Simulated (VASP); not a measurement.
# Fe (I4/mmm) in VASP: single point with PBE

Aim: the single point of Fe with PBE.

Program: VASP 6.6.1. These are calculated values, not measurements. Logs are shortened: lines on timing, memory, paths and dates and some standing lists are left out, and cuts for length are marked.

## Step 1: The cell of the first run

The structure is tetragonal, space group I4/mmm (No. 139). Conventional cell: a = 2.849 Å, b = 2.849 Å, c = 2.962 Å, α = 90.00°, β = 90.00°, γ = 90.00°. Fe (site symmetry 4/mmm) has 14 Fe at 2.50 to 2.96 Å within 3.3 Å.

## Step 2: Single point, PBE, collinear spin, ferromagnetic start

INCAR

```
PREC = Accurate ; ENCUT = 520
EDIFF = 1E-7 ; ISMEAR = -1
SIGMA = 0.05 ; LREAL = False
LASPH = True ; NELM = 150
ALGO = Normal ; ISIF = 2
LWAVE = False ; LCHARG = False
ISPIN = 2 ; MAGMOM = 2.8
LORBIT = 11 ; LMAXMIX = 4
GGA = PE ; NBANDS = 14
```

KPOINTS

```
regular mesh
0
Gamma
  20 20 20
```

POSCAR

```
Fe
1.0
   -1.4242580000      1.4242580000      1.4812280000
    1.4242580000     -1.4242580000      1.4812280000
    1.4242580000      1.4242580000     -1.4812280000
Fe
1
Direct
    0.0000000000      0.0000000000      0.0000000000
```

Potentials or basis: VASP PAW PBE potentials, release 64 (Fe).

Launch:

```
$ cat potpaw_PBE.64/Fe/POTCAR > POTCAR
$ mpirun -np 1 vasp_std > vasp.out
```

OUTCAR:

```text
PREC = Accurate
   ENCUT = 520
   EDIFF = 1E-7
   ISMEAR = -1
   LREAL = False
   LASPH = True
   NELM = 150
   ISIF = 2
   ISPIN = 2
   LORBIT = 11
   GGA = PE

 ion  position               nearest neighbor table
   1  0.000  0.000  0.000-

  LATTYP: Found a body centered tetragonal cell.
 ALAT       =     2.8485160000
 C/A-ratio  =     1.0399997753

  Lattice vectors:

 A1 = (  -1.4242580000,   1.4242580000,   1.4812280000)
 A2 = (   1.4242580000,  -1.4242580000,   1.4812280000)
 A3 = (   1.4242580000,   1.4242580000,  -1.4812280000)

Analysis of symmetry for initial positions (statically):
=====================================================================
 Subroutine PRICEL returns:
 Original cell was already a primitive cell.

 Routine SETGRP: Setting up the symmetry group for a
 body centered tetragonal supercell.

 Subroutine GETGRP returns: Found 16 space group operations
 (whereof 16 operations were pure point group operations)
 out of a pool of 16 trial point group operations.

The static configuration has the point symmetry D_4h.

Analysis of symmetry for dynamics (positions and initial velocities):
=====================================================================
 Subroutine PRICEL returns:
 Original cell was already a primitive cell.

 Routine SETGRP: Setting up the symmetry group for a
 body centered tetragonal supercell.

 Subroutine GETGRP returns: Found 16 space group operations
 (whereof 16 operations were pure point group operations)
 out of a pool of 16 trial point group operations.

The dynamic configuration has the point symmetry D_4h.

Analysis of structural, dynamic, and magnetic symmetry:
=====================================================================
 Subroutine PRICEL returns:
 Original cell was already a primitive cell.

 Routine SETGRP: Setting up the symmetry group for a
 body centered tetragonal supercell.

 Subroutine GETGRP returns: Found 16 space group operations
 (whereof 16 operations were pure point group operations)
 out of a pool of 16 trial point group operations.

The overall configuration has the point symmetry D_4h.

 Subroutine INISYM returns: Found 16 space group operations
 (whereof 16 operations are pure point group operations),
 and found     1 'primitive' translations

----------------------------------------------------------------------------------------

                                     Primitive cell

  volume of cell :      12.0187

  direct lattice vectors                    reciprocal lattice vectors
    -1.424258000  1.424258000  1.481228000     0.000000000  0.351059991  0.337557756
     1.424258000 -1.424258000  1.481228000     0.351059991  0.000000000  0.337557756
     1.424258000  1.424258000 -1.481228000     0.351059991  0.351059991  0.000000000

  length of vectors
     2.500211609  2.500211609  2.500211609     0.487019872  0.487019872  0.496473800

  position of ions in fractional coordinates (direct lattice)
     0.000000000  0.000000000  0.000000000

  ion indices of the primitive-cell ions
   primitive index   ion index
                 1           1

----------------------------------------------------------------------------------------

 KPOINTS: regular mesh

Automatic generation of k-mesh.
 Grid dimensions read from file:
 generate k-points for:   20   20   20

 Generating k-lattice:

  Cartesian coordinates                     Fractional coordinates (reciprocal lattice)
     0.000000000  0.017553000  0.016877888     0.050000000 -0.000000000  0.000000000
     0.017553000  0.000000000  0.016877888    -0.000000000  0.050000000  0.000000000
     0.017553000  0.017553000  0.000000000     0.000000000  0.000000000  0.050000000

  Length of vectors
     0.024350994  0.024350994  0.024823690

  Shift w.r.t. Gamma in fractional coordinates (k-lattice)
     0.000000000  0.000000000  0.000000000

 Subroutine IBZKPT returns following result:
 ===========================================

 Found    641 irreducible k-points:

 Following reciprocal coordinates:
            Coordinates               Weight
  0.000000  0.000000  0.000000      1.000000
  0.050000 -0.000000  0.000000      8.000000
  0.100000  0.000000 -0.000000      8.000000
  0.150000  0.000000  0.000000      8.000000
  0.200000  0.000000 -0.000000      8.000000
  0.250000  0.000000  0.000000      8.000000
[... 16 lines left out ...]
 -0.400000  0.050000  0.000000     16.000000
 -0.350000  0.050000  0.000000     16.000000
 [... further k-points ...]
   k-points           NKPTS =    641   k-points in BZ     NKDIM =    641   number of bands    NBANDS=     14
   number of dos      NEDOS =    301   number of ions     NIONS =      1
   total plane-waves  NPLWV =   8000
   dimension x,y,z NGX =    20 NGY =   20 NGZ =   20
   dimension x,y,z NGXF=    40 NGYF=   40 NGZF=   40
   ions per type =               1
   NGX,Y,Z   is equivalent  to a cutoff of  13.30, 13.30, 13.30 a.u.
   NGXF,Y,Z  is equivalent  to a cutoff of  26.60, 26.60, 26.60 a.u.
 SYSTEM =  unknown system
   PREC   = accura    normal or accurate (medium, high low for compatibility)
   ISTART =      0    job   : 0-new  1-cont  2-samecut
   ICHARG =      2    charge: 1-file 2-atom 10-const
   ISPIN  =      2    spin polarized calculation?
   LNONCOLLINEAR =      F non collinear calculations
   LSORBIT =      F    spin-orbit coupling
   LASPH  =      T    aspherical Exc in radial PAW
   ENCUT  =  520.0 eV  38.22 Ry    6.18 a.u.   4.65  4.65  4.65*2*pi/ulx,y,z
   NELM   =    150;   NELMIN=  2; NELMDL= -5     # of ELM steps
   EDIFF  = 0.1E-06   stopping-criterion for ELM
   LREAL  =      F    real-space projection
   EDIFFG = 0.1E-05   stopping-criterion for IOM
   NSW    =      0    number of steps for IOM
   IBRION =     -1    ionic relax: 0-MD 1-quasi-New 2-CG
   NFREE  =      0    steps in history (QN), initial steepest desc. (CG)
   ISIF   =      2    stress and relaxation
   ISYM   =      2    0-nonsym 1-usesym 2-fastsym
   POTIM  = 0.5000    time-step for ionic-motion
   TEBEG  =    0.0;   TEEND  =   0.0 temperature during run
   PSTRESS=    0.0 pullay stress
   NELECT =       8.0000    total number of electrons
   NUPDOWN=      -1.0000    fix difference up-down
   EMIN   =  10.00;   EMAX   =-10.00  energy-range for DOS
   EFERMI =   0.00;   METHOD = LEGACY
   ISMEAR =    -1;   SIGMA  =   0.05  broadening in eV -4-tet -1-fermi 0-gaus
   EFERMI_NEDOS =   21; number of points for ismear=-14 and -15
   IALGO  =     38    algorithm
   IMIX   =      4    mixing-type and parameters
     AMIX     =   0.40;   BMIX     =  1.00
     AMIX_MAG =   1.60;   BMIX_MAG =  1.00
  volume/ion in A,a.u.               =      12.02        81.11
  Fermi-wavevector in a.u.,A,eV,Ry     =   1.429393  2.701162 27.798951  2.043165
  Thomas-Fermi vector in A             =   2.549352
   LORBIT       =     11    0 simple, 1 ext, 2 COOP (PROOUT), +10 PAW based schemes
   GGA     = PE    functional components
   LHFCALC =     F    Hartree Fock is set to
   AEXX    =    0.0000 exact exchange contribution
   IVDW    =     0    specifies the selected vdW correction
   LEPSILON=     F    determine dielectric tensor
   LRPA    =     F    only Hartree local field effects (RPA)
 spin polarized calculation
  energy-cutoff  :      520.00
  volume of cell :       12.02
 maximum number of plane-waves:       337
   NGX =  9   NGY =  9   NGZ =  9

 number of electron       7.9999997 magnetization       2.2961262

 Free energy of the ion-electron system (eV)
  ---------------------------------------------------
  ext. energy  EPLUGINS =         0.00000000
  ---------------------------------------------------
  free energy    TOTEN  =        -8.22284145 eV

  energy without entropy =       -8.21439130  energy(sigma->0) =       -8.21861638

 E-fermi :   5.2326     XC(G=0): -12.7981

 val. band max:        5.2305329431   @ k =  -0.2500  -0.3500   0.2000
 cond. band min:       5.2345211401   @ k =  -0.4500  -0.4500   0.2500
 fundamental gap:      0.0039881970
 Fermi energy:         5.2326368815

 spin component 1

 k-point     1 :       0.0000    0.0000    0.0000
  band No.  band energies     occupation
      1      -2.8421      1.00000
      2       2.9939      1.00000
      3       2.9939      1.00000
      4       3.1624      1.00000
      5       4.0615      1.00000
      6       4.2392      1.00000
      7      29.1950      0.00000
      8      29.9955      0.00000
      9      29.9955      0.00000
     10      34.1965      0.00000
     11      34.7744      0.00000
     12      35.7361      0.00000
     13      36.0446      0.00000
     14      36.0446      0.00000

 k-point     2 :       0.0500   -0.0000    0.0000
  band No.  band energies     occupation
      1      -2.7439      1.00000
      2       2.9937      1.00000
      3       3.0015      1.00000
      4       3.1807      1.00000
      5       4.0438      1.00000
      6       4.2313      1.00000
      7      28.6938      0.00000
      8      29.6091      0.00000
      9      29.8982      0.00000
     10      33.8372      0.00000
     11      34.3983      0.00000
     12      35.0023      0.00000
     13      35.0561      0.00000
     14      36.8899      0.00000
[... 343 lines left out ...]
      1       0.5681      1.00000
      2       2.2731      1.00000
      3       3.6268      1.00000
      4       4.1666      1.00000
      5       4.4074      1.00000
      6       5.2683      0.32890
      7      14.9026      0.00000
      8      23.6712      0.00000
      9      25.5354      0.00000
     10      28.8927      0.00000
     11      32.1388      0.00000
     12      36.4370      0.00000
     13      40.5015      0.00000
     14      47.1453      0.00000

 k-point    24 :      -0.3500    0.0500    0.0000
  band No.  band energies     occupation
      1       0.2784      1.00000
      2       2.3856      1.00000
      3       3.1488      1.00000
      4       4.0192      1.00000
      5       4.3300      1.00000
      6       4.8516      0.99951
      7      16.9110      0.00000
      8      24.2995      0.00000
      9      26.3781      0.00000
     10      29.0596      0.00000
     11      32.1587      0.00000
     12      35.6178      0.00000
     13      39.8428      0.00000
     14      44.7613      0.00000

 [... further k-points ...]

 spin component 2

 k-point     1 :       0.0000    0.0000    0.0000
  band No.  band energies     occupation
      1      -2.6859      1.00000
      2       4.9897      0.99230
      3       4.9897      0.99230
      4       5.2635      0.35023
      5       6.8301      0.00000
      6       7.1197      0.00000
      7      28.8965      0.00000
      8      29.7299      0.00000
      9      29.7299      0.00000
     10      34.4332      0.00000
     11      34.8517      0.00000
     12      36.7073      0.00000
     13      36.7073      0.00000
     14      36.8435      0.00000

 k-point     2 :       0.0500   -0.0000    0.0000
  band No.  band energies     occupation
      1      -2.5874      1.00000
      2       4.9856      0.99290
      3       4.9990      0.99074
      4       5.2795      0.28129
      5       6.8060      0.00000
      6       7.1092      0.00000
      7      28.5134      0.00000
      8      29.3868      0.00000
      9      29.6785      0.00000
     10      34.1820      0.00000
     11      34.8506      0.00000
     12      35.5587      0.00000
     13      35.8298      0.00000
     14      37.6009      0.00000
[... 343 lines left out ...]
      1       1.4564      1.00000
      2       4.1461      1.00000
      3       4.8194      0.99974
      4       6.6463      0.00000
      5       7.2196      0.00000
      6       7.4607      0.00000
      7      15.9142      0.00000
      8      23.7994      0.00000
      9      26.1610      0.00000
     10      29.2659      0.00000
     11      32.7573      0.00000
     12      36.7048      0.00000
     13      40.6535      0.00000
     14      47.5049      0.00000

 k-point    24 :      -0.3500    0.0500    0.0000
  band No.  band energies     occupation
      1       0.8222      1.00000
      2       4.2815      1.00000
      3       4.6263      0.99999
      4       6.5954      0.00000
      5       7.0524      0.00000
      6       7.1799      0.00000
      7      17.7648      0.00000
      8      24.4392      0.00000
      9      27.0452      0.00000
     10      29.3723      0.00000
     11      32.7561      0.00000
     12      35.9238      0.00000
     13      40.0143      0.00000
     14      45.1058      0.00000

 [... further k-points ...]
[... 5 lines left out ...]
  --------------------------------------------------------------------------------------
  -------------------------------------------------------------------------------------
  Total       -0.5894799     -0.5894799     -0.8444668      0.0000000      0.0000000      0.0000000
  in kB      -78.5815001    -78.5815001   -112.5729156      0.0000000      0.0000000      0.0000000
  external PRESSURE =     -89.9119719 kB  Pullay stress =       0.0000000 kB

 VOLUME and BASIS-vectors are now :
 -----------------------------------------------------------------------------
  energy-cutoff  :      520.00
  volume of cell :       12.02
      direct lattice vectors                 reciprocal lattice vectors
    -1.424258000  1.424258000  1.481228000     0.000000000  0.351059991  0.337557756
     1.424258000 -1.424258000  1.481228000     0.351059991  0.000000000  0.337557756
     1.424258000  1.424258000 -1.481228000     0.351059991  0.351059991  0.000000000

 POSITION                                       TOTAL-FORCE (eV/Angst)
 -----------------------------------------------------------------------------------
      0.00000      0.00000      0.00000         0.000000      0.000000      0.000000
 -----------------------------------------------------------------------------------
    total drift:                                0.000000     -0.000000      0.000000

  FREE ENERGIE OF THE ION-ELECTRON SYSTEM (eV)
  ---------------------------------------------------
  free  energy   TOTEN  =        -8.2228414489 eV

  energy  without entropy=       -8.2143913026  energy(sigma->0) =       -8.21861638

 total charge

# of ion       s       p       d       tot
------------------------------------------
    1        0.464   0.491   6.203   7.158

 magnetization (x)

# of ion       s       p       d       tot
------------------------------------------
    1       -0.014  -0.055   2.373   2.304
```

Run time: 94 s. Hardware: 1 thread of Intel Xeon 6975P-C (Granite Rapids), shared host; peak memory 0.27 GiB.

Results:

| Item | Value |
| --- | --- |
| Free energy | -8.2228 eV |
| Pressure | -9.0 GPa |
| Net moment | 2.30 μB per cell |
| Site moments | Fe +2.30 μB |
| Valence electrons inside the program's atomic spheres | Fe 7.16 |

Levels at points of the mesh, in eV from the Fermi level:
Spin up:
| k point | band 1 | band 2 | band 3 | band 4 | band 5 | band 6 | band 7 | band 8 | band 9 | band 10 |
| --- | --- | --- | --- | --- | --- | --- | --- | --- | --- | --- |
| (0.00, 0.00, 0.00) | -8.07 | -2.24 | -2.24 | -2.07 | -1.17 | -0.99 | 23.96 | 24.76 | 24.76 | 28.96 |
| (0.50, 0.00, 0.00) | -4.60 | -3.09 | -1.16 | -0.87 | 0.25 | 0.48 | 6.76 | 18.22 | 19.79 | 22.99 |
| (0.50, 0.50, 0.00) | -4.62 | -3.33 | -0.89 | -0.82 | 0.31 | 0.78 | 7.16 | 17.37 | 18.61 | 22.15 |
| (0.50, 0.50, 0.50) | -4.55 | -4.46 | -0.03 | 0.06 | 0.06 | 8.62 | 10.07 | 10.07 | 14.63 | 15.51 |
Spin down:
```
           k point  band 1  band 2  band 3  band 4  band 5  band 6
(0.00, 0.00, 0.00)   -7.92   -0.24   -0.24    0.03    1.60    1.89
(0.50, 0.00, 0.00)   -3.28   -1.24    0.55    1.48    1.99    2.61
(0.50, 0.50, 0.00)   -3.25   -1.56    0.88    1.80    2.05    2.63
(0.50, 0.50, 0.50)   -2.66   -2.58    2.34    2.35    2.35    8.88
```
